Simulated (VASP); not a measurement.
# CuSn3 (C2) in VASP: single point with PBE

Aim: the single point of CuSn3 with PBE.

All numbers are computed with VASP 6.6.1; they aren't measurements. Logs are shortened: lines on timing, memory, paths and dates and some standing lists are left out, and cuts for length are marked.

**1. The cell of the first run**

The structure is monoclinic, space group C2 (No. 5). The conventional cell has a = 6.340 Å, b = 6.592 Å, c = 5.896 Å, α = 90.00°, β = 120.77°, γ = 90.00°. Cu (site symmetry 2) has 12 Sn at 3.12 to 3.49 Å within 4.1 Å. Within 4.2 Å of Sn (site symmetry 2) lie 8 Sn at 3.17 to 3.49 Å and 4 Cu at 3.34 to 3.49 Å. Sn (site symmetry 2) has 8 Sn at 3.17 to 3.42 Å and 4 Cu at 3.40 to 3.43 Å within 4.2 Å. Sn (site symmetry 2) has 4 Cu at 3.12 to 3.47 Å and 8 Sn at 3.33 to 3.49 Å within 4.1 Å.

**2. Single point, PBE (strained and its atoms moved)**

Contents of INCAR:

```
SYSTEM = CuSn3
  PREC = Accurate
  ENCUT = 520
  EDIFF = 1E-6
  ISMEAR = 0
  SIGMA = 0.1
  LREAL = .FALSE.
  LASPH = .TRUE.
  NELM = 100
  ALGO = Normal
  ISIF = 2
  LWAVE = .FALSE.
  LCHARG = .FALSE.
  GGA = PE
  NBANDS = 34
```

Contents of KPOINTS:

```
Automatic mesh
0
G
  10 10 12
  0 0 0
```

Contents of POSCAR:

```
CuSn3
1.0
   -2.3838441393      2.2776627921      5.0679675120
    2.2776627921     -2.3838441393      5.0679675120
    2.2942480193      2.2942480193     -5.1167973974
Cu Sn
1 3
Direct
    0.0138370766     -0.0138370766      0.0000000000
    0.7519626865      0.2480373135      0.5000000000
    0.2464952994      0.7535047006      0.5000000000
    0.4877049375      0.5122950625      0.0000000000
```

Potentials or basis: VASP PAW PBE potentials, release 64 (Cu, Sn_d).

Command:

```console
cat potpaw_PBE.64/Cu/POTCAR potpaw_PBE.64/Sn_d/POTCAR > POTCAR
mpirun -np 1 vasp_std > vasp.out
```

OUTCAR:

```text
SYSTEM = CuSn3
   PREC = Accurate
   ENCUT = 520
   EDIFF = 1E-6
   ISMEAR = 0
   LREAL = .FALSE.
   LASPH = .TRUE.
   NELM = 100
   ISIF = 2
   GGA = PE

 ion  position               nearest neighbor table
   1  0.014  0.986  0.000-   4 3.12   4 3.17   4 3.17
   2  0.752  0.248  0.500-   3 3.17   3 3.17   3 3.26   3 3.33   4 3.33   4 3.33   4 3.49   4 3.49

   3  0.246  0.754  0.500-   2 3.17   2 3.17   2 3.26   2 3.33   4 3.41   4 3.41   4 3.42   4 3.42

   4  0.488  0.512  0.000-   1 3.12   1 3.17   1 3.17   2 3.33   2 3.33   3 3.41   3 3.41   3 3.42
                             3 3.42   2 3.49   2 3.49

  Warning from LATTYP: Got some problem with cell dimensions!
  Tried to take original basis but could not verify dimensions!
  LATTYP: Found a base centered monoclinic cell.
 ALAT       =     6.3397024706
 B/A-ratio  =     1.0398542130
 C/A-ratio  =     0.9300682522
 COS(beta)  =    -0.5116226412

  Lattice vectors:

 A1 = (  -4.5719108114,   0.0895961200,   0.0488298854)
 A2 = (   0.0895961200,  -4.5719108114,   0.0488298854)
 A3 = (   2.1880666721,   2.1880666721,   5.0191376266)

Analysis of symmetry for initial positions (statically):
=====================================================================
 Subroutine PRICEL returns:
 Original cell was already a primitive cell.

 Routine SETGRP: Setting up the symmetry group for a
 base centered monoclinic supercell.

 Subroutine GETGRP returns: Found  2 space group operations
 (whereof  2 operations were pure point group operations)
 out of a pool of  4 trial point group operations.

The static configuration has the point symmetry C_2 .

Analysis of symmetry for dynamics (positions and initial velocities):
=====================================================================
 Subroutine PRICEL returns:
 Original cell was already a primitive cell.

 Routine SETGRP: Setting up the symmetry group for a
 base centered monoclinic supercell.

 Subroutine GETGRP returns: Found  2 space group operations
 (whereof  2 operations were pure point group operations)
 out of a pool of  4 trial point group operations.

The dynamic configuration has the point symmetry C_2 .

 Subroutine INISYM returns: Found  2 space group operations
 (whereof  2 operations are pure point group operations),
 and found     1 'primitive' translations

----------------------------------------------------------------------------------------

                                     Primitive cell

  volume of cell :     105.8677

  direct lattice vectors                    reciprocal lattice vectors
    -2.383844139  2.277662792  5.067967512     0.005388548  0.219911451  0.101019063
     2.277662792 -2.383844139  5.067967512     0.219911451  0.005388548  0.101019063
     2.294248019  2.294248019 -5.116797397     0.223149949  0.223149949  0.004675318

  length of vectors
     6.046052876  6.046052876  6.058775747     0.242063905  0.242063905  0.315616315

  position of ions in fractional coordinates (direct lattice)
     0.013837077  0.986162923  1.000000000
     0.751962687  0.248037313  0.500000000
     0.246495299  0.753504701  0.500000000
     0.487704937  0.512295063  1.000000000

  ion indices of the primitive-cell ions
   primitive index   ion index
                 1           1
                 2           2
                 3           3
                 4           4

----------------------------------------------------------------------------------------

 KPOINTS: Automatic mesh

Automatic generation of k-mesh.
 Grid dimensions read from file:
 generate k-points for:   10   10   12

 Generating k-lattice:

  Cartesian coordinates                     Fractional coordinates (reciprocal lattice)
     0.000538855  0.021991145  0.010101906     0.100000000  0.000000000 -0.000000000
     0.021991145  0.000538855  0.010101906     0.000000000  0.100000000 -0.000000000
     0.018595829  0.018595829  0.000389610    -0.000000000 -0.000000000  0.083333333

  Length of vectors
     0.024206390  0.024206390  0.026301360

  Shift w.r.t. Gamma in fractional coordinates (k-lattice)
     0.000000000  0.000000000  0.000000000

 Subroutine IBZKPT returns following result:
 ===========================================

 Found    337 irreducible k-points:

 Following reciprocal coordinates:
            Coordinates               Weight
  0.000000  0.000000  0.000000      1.000000
  0.100000  0.000000 -0.000000      4.000000
  0.200000  0.000000 -0.000000      4.000000
  0.300000 -0.000000  0.000000      4.000000
  0.400000  0.000000 -0.000000      4.000000
  0.500000  0.000000  0.000000      2.000000
[... 16 lines left out ...]
  0.300000  0.300000  0.000000      2.000000
  0.400000  0.300000 -0.000000      4.000000
 [... further k-points ...]
   k-points           NKPTS =    337   k-points in BZ     NKDIM =    337   number of bands    NBANDS=     34
   number of dos      NEDOS =    301   number of ions     NIONS =      4
   total plane-waves  NPLWV = 110592
   dimension x,y,z NGX =    48 NGY =   48 NGZ =   48
   dimension x,y,z NGXF=    96 NGYF=   96 NGZF=   96
   ions per type =               1   3
   NGX,Y,Z   is equivalent  to a cutoff of  13.20, 13.20, 13.17 a.u.
   NGXF,Y,Z  is equivalent  to a cutoff of  26.40, 26.40, 26.34 a.u.
 SYSTEM =  CuSn3
   PREC   = accura    normal or accurate (medium, high low for compatibility)
   ISTART =      0    job   : 0-new  1-cont  2-samecut
   ICHARG =      2    charge: 1-file 2-atom 10-const
   ISPIN  =      1    spin polarized calculation?
   LNONCOLLINEAR =      F non collinear calculations
   LSORBIT =      F    spin-orbit coupling
   LASPH  =      T    aspherical Exc in radial PAW
   ENCUT  =  520.0 eV  38.22 Ry    6.18 a.u.  11.24 11.24 11.27*2*pi/ulx,y,z
   NELM   =    100;   NELMIN=  2; NELMDL= -5     # of ELM steps
   EDIFF  = 0.1E-05   stopping-criterion for ELM
   LREAL  =      F    real-space projection
[... 7 lines left out ...]
   TEBEG  =    0.0;   TEEND  =   0.0 temperature during run
   PSTRESS=    0.0 pullay stress
   NELECT =      53.0000    total number of electrons
   NUPDOWN=      -1.0000    fix difference up-down
   EMIN   =  10.00;   EMAX   =-10.00  energy-range for DOS
   EFERMI =   0.00;   METHOD = LEGACY
   ISMEAR =     0;   SIGMA  =   0.10  broadening in eV -4-tet -1-fermi 0-gaus
   EFERMI_NEDOS =   21; number of points for ismear=-14 and -15
   IALGO  =     38    algorithm
   IMIX   =      4    mixing-type and parameters
     AMIX     =   0.40;   BMIX     =  1.00
     AMIX_MAG =   1.60;   BMIX_MAG =  1.00
  volume/ion in A,a.u.               =      26.47       178.61
  Fermi-wavevector in a.u.,A,eV,Ry     =   1.299907  2.456468 22.990561  1.689759
  Thomas-Fermi vector in A             =   2.431141
   LORBIT       =      0    0 simple, 1 ext, 2 COOP (PROOUT), +10 PAW based schemes
   GGA     = PE    functional components
   LHFCALC =     F    Hartree Fock is set to
   AEXX    =    0.0000 exact exchange contribution
   IVDW    =     0    specifies the selected vdW correction
   LEPSILON=     F    determine dielectric tensor
   LRPA    =     F    only Hartree local field effects (RPA)
 non-spin polarized calculation
 Gauss-broadening in eV      SIGMA  =   0.10
  energy-cutoff  :      520.00
  volume of cell :      105.87
 maximum number of plane-waves:      2879
 NGX is ok and might be reduce to    48
   NGX = 23   NGY = 23   NGZ = 23

 number of electron      52.9999998 magnetization

 Free energy of the ion-electron system (eV)
  ---------------------------------------------------
  ext. energy  EPLUGINS =         0.00000000
  ---------------------------------------------------
  free energy    TOTEN  =       -14.21585558 eV

  energy without entropy =      -14.20722999  energy(sigma->0) =      -14.21154278

 E-fermi :   6.6372     XC(G=0): -10.0798

 val. band max:        6.6294818447   @ k =  -0.3000  -0.4000   0.1667
 cond. band min:       6.6425008695   @ k =  -0.2000   0.0000   0.4167
 fundamental gap:      0.0130190248
 Fermi energy:         6.6372078821

 k-point     1 :       0.0000    0.0000    0.0000
  band No.  band energies     occupation
      1     -15.0051      2.00000
      2     -14.9112      2.00000
      3     -14.9051      2.00000
      4     -14.8771      2.00000
      5     -14.8651      2.00000
      6     -14.8634      2.00000
[... 26 lines left out ...]
     33      11.5495      0.00000
     34      13.8854      0.00000

 k-point     2 :       0.1000    0.0000   -0.0000
  band No.  band energies     occupation
      1     -14.9974      2.00000
      2     -14.9085      2.00000
      3     -14.9024      2.00000
      4     -14.8816      2.00000
      5     -14.8694      2.00000
      6     -14.8583      2.00000
[... 26 lines left out ...]
     33      11.0662      0.00000
     34      14.4383      0.00000

 k-point     3 :       0.2000    0.0000   -0.0000
  band No.  band energies     occupation
      1     -14.9751      2.00000
      2     -14.9032      2.00000
      3     -14.8937      2.00000
      4     -14.8845      2.00000
      5     -14.8756      2.00000
      6     -14.8497      2.00000
[... 26 lines left out ...]
     33      10.6760      0.00000
     34      13.6651      0.00000

 k-point     4 :       0.3000   -0.0000    0.0000
  band No.  band energies     occupation
      1     -14.9402      2.00000
      2     -14.8988      2.00000
      3     -14.8887      2.00000
      4     -14.8792      2.00000
      5     -14.8690      2.00000
      6     -14.8430      2.00000
[... 26 lines left out ...]
     33      11.1759      0.00000
     34      12.7358      0.00000

 k-point     5 :       0.4000    0.0000   -0.0000
  band No.  band energies     occupation
      1     -14.8976      2.00000
      2     -14.8936      2.00000
      3     -14.8910      2.00000
      4     -14.8624      2.00000
      5     -14.8541      2.00000
      6     -14.8398      2.00000
[... 621 lines left out ...]
 k-point    22 :      -0.2000    0.2000    0.0000
  band No.  band energies     occupation
      1     -14.9785      2.00000
      2     -14.8914      2.00000
      3     -14.8895      2.00000
      4     -14.8746      2.00000
      5     -14.8603      2.00000
      6     -14.8511      2.00000
[... 26 lines left out ...]
     33      12.2390      0.00000
     34      12.4370      0.00000

 k-point    23 :       0.3000    0.3000    0.0000
  band No.  band energies     occupation
      1     -14.9230      2.00000
      2     -14.9025      2.00000
      3     -14.8841      2.00000
      4     -14.8709      2.00000
      5     -14.8638      2.00000
      6     -14.8493      2.00000
[... 26 lines left out ...]
     33      12.1299      0.00000
     34      12.2682      0.00000

 k-point    24 :       0.4000    0.3000   -0.0000
  band No.  band energies     occupation
      1     -14.9144      2.00000
      2     -14.9088      2.00000
      3     -14.8957      2.00000
      4     -14.8836      2.00000
      5     -14.8605      2.00000
      6     -14.8376      2.00000
[... 26 lines left out ...]
     33      12.2766      0.00000
     34      12.9516      0.00000

 [... further k-points ...]
[... 5 lines left out ...]
  --------------------------------------------------------------------------------------
  -------------------------------------------------------------------------------------
  Total       -2.6759072     -2.6759072     -2.8034916      0.2953347      0.0619959      0.0619958
  in kB      -40.4965719    -40.4965719    -42.4274064      4.4695280      0.9382312      0.9382309
  external PRESSURE =     -41.1401834 kB  Pullay stress =       0.0000000 kB

 VOLUME and BASIS-vectors are now :
 -----------------------------------------------------------------------------
  energy-cutoff  :      520.00
  volume of cell :      105.87
      direct lattice vectors                 reciprocal lattice vectors
    -2.383844139  2.277662792  5.067967512     0.005388548  0.219911451  0.101019063
     2.277662792 -2.383844139  5.067967512     0.219911451  0.005388548  0.101019063
     2.294248019  2.294248019 -5.116797397     0.223149949  0.223149949  0.004675318

 POSITION                                       TOTAL-FORCE (eV/Angst)
 -----------------------------------------------------------------------------------
      2.21316     -2.31934      5.06797        -0.059805      0.059805      0.000000
     -0.08049      2.26856      2.50957         0.110467     -0.110467      0.000000
      2.27575     -0.08768      2.50957        -0.034296      0.034296     -0.000000
      0.00422     -0.11040      5.06797        -0.016365      0.016365     -0.000000
 -----------------------------------------------------------------------------------
    total drift:                               -0.000172      0.000172      0.000000

  FREE ENERGIE OF THE ION-ELECTRON SYSTEM (eV)
  ---------------------------------------------------
  free  energy   TOTEN  =       -14.2158555760 eV

  energy  without entropy=      -14.2072299921  energy(sigma->0) =      -14.21154278
```

Run time: 13 min. Hardware: 1 thread of Intel Xeon 6975P-C (Granite Rapids), shared host; peak memory 1.1 GiB.

What came out:

```yaml
Free_energy: -14.2159 eV
Pressure: -4.1 GPa
Largest_force: 0.156 eV/Å
```

Forces in eV/Å, atoms in the order of the input:
```
Cu  -0.060  0.060  0.000
Sn   0.110 -0.110  0.000
Sn  -0.034  0.034  0.000
Sn  -0.016  0.016  0.000
```

Stress tensor (GPa, compression positive):
```
-4.05  0.45  0.09
 0.45 -4.05  0.09
 0.09  0.09 -4.24
```

Caveat: the cell differs from its parent crystal (strained and its atoms moved); spin-orbit coupling is left out, which moves the levels of the heavy elements.
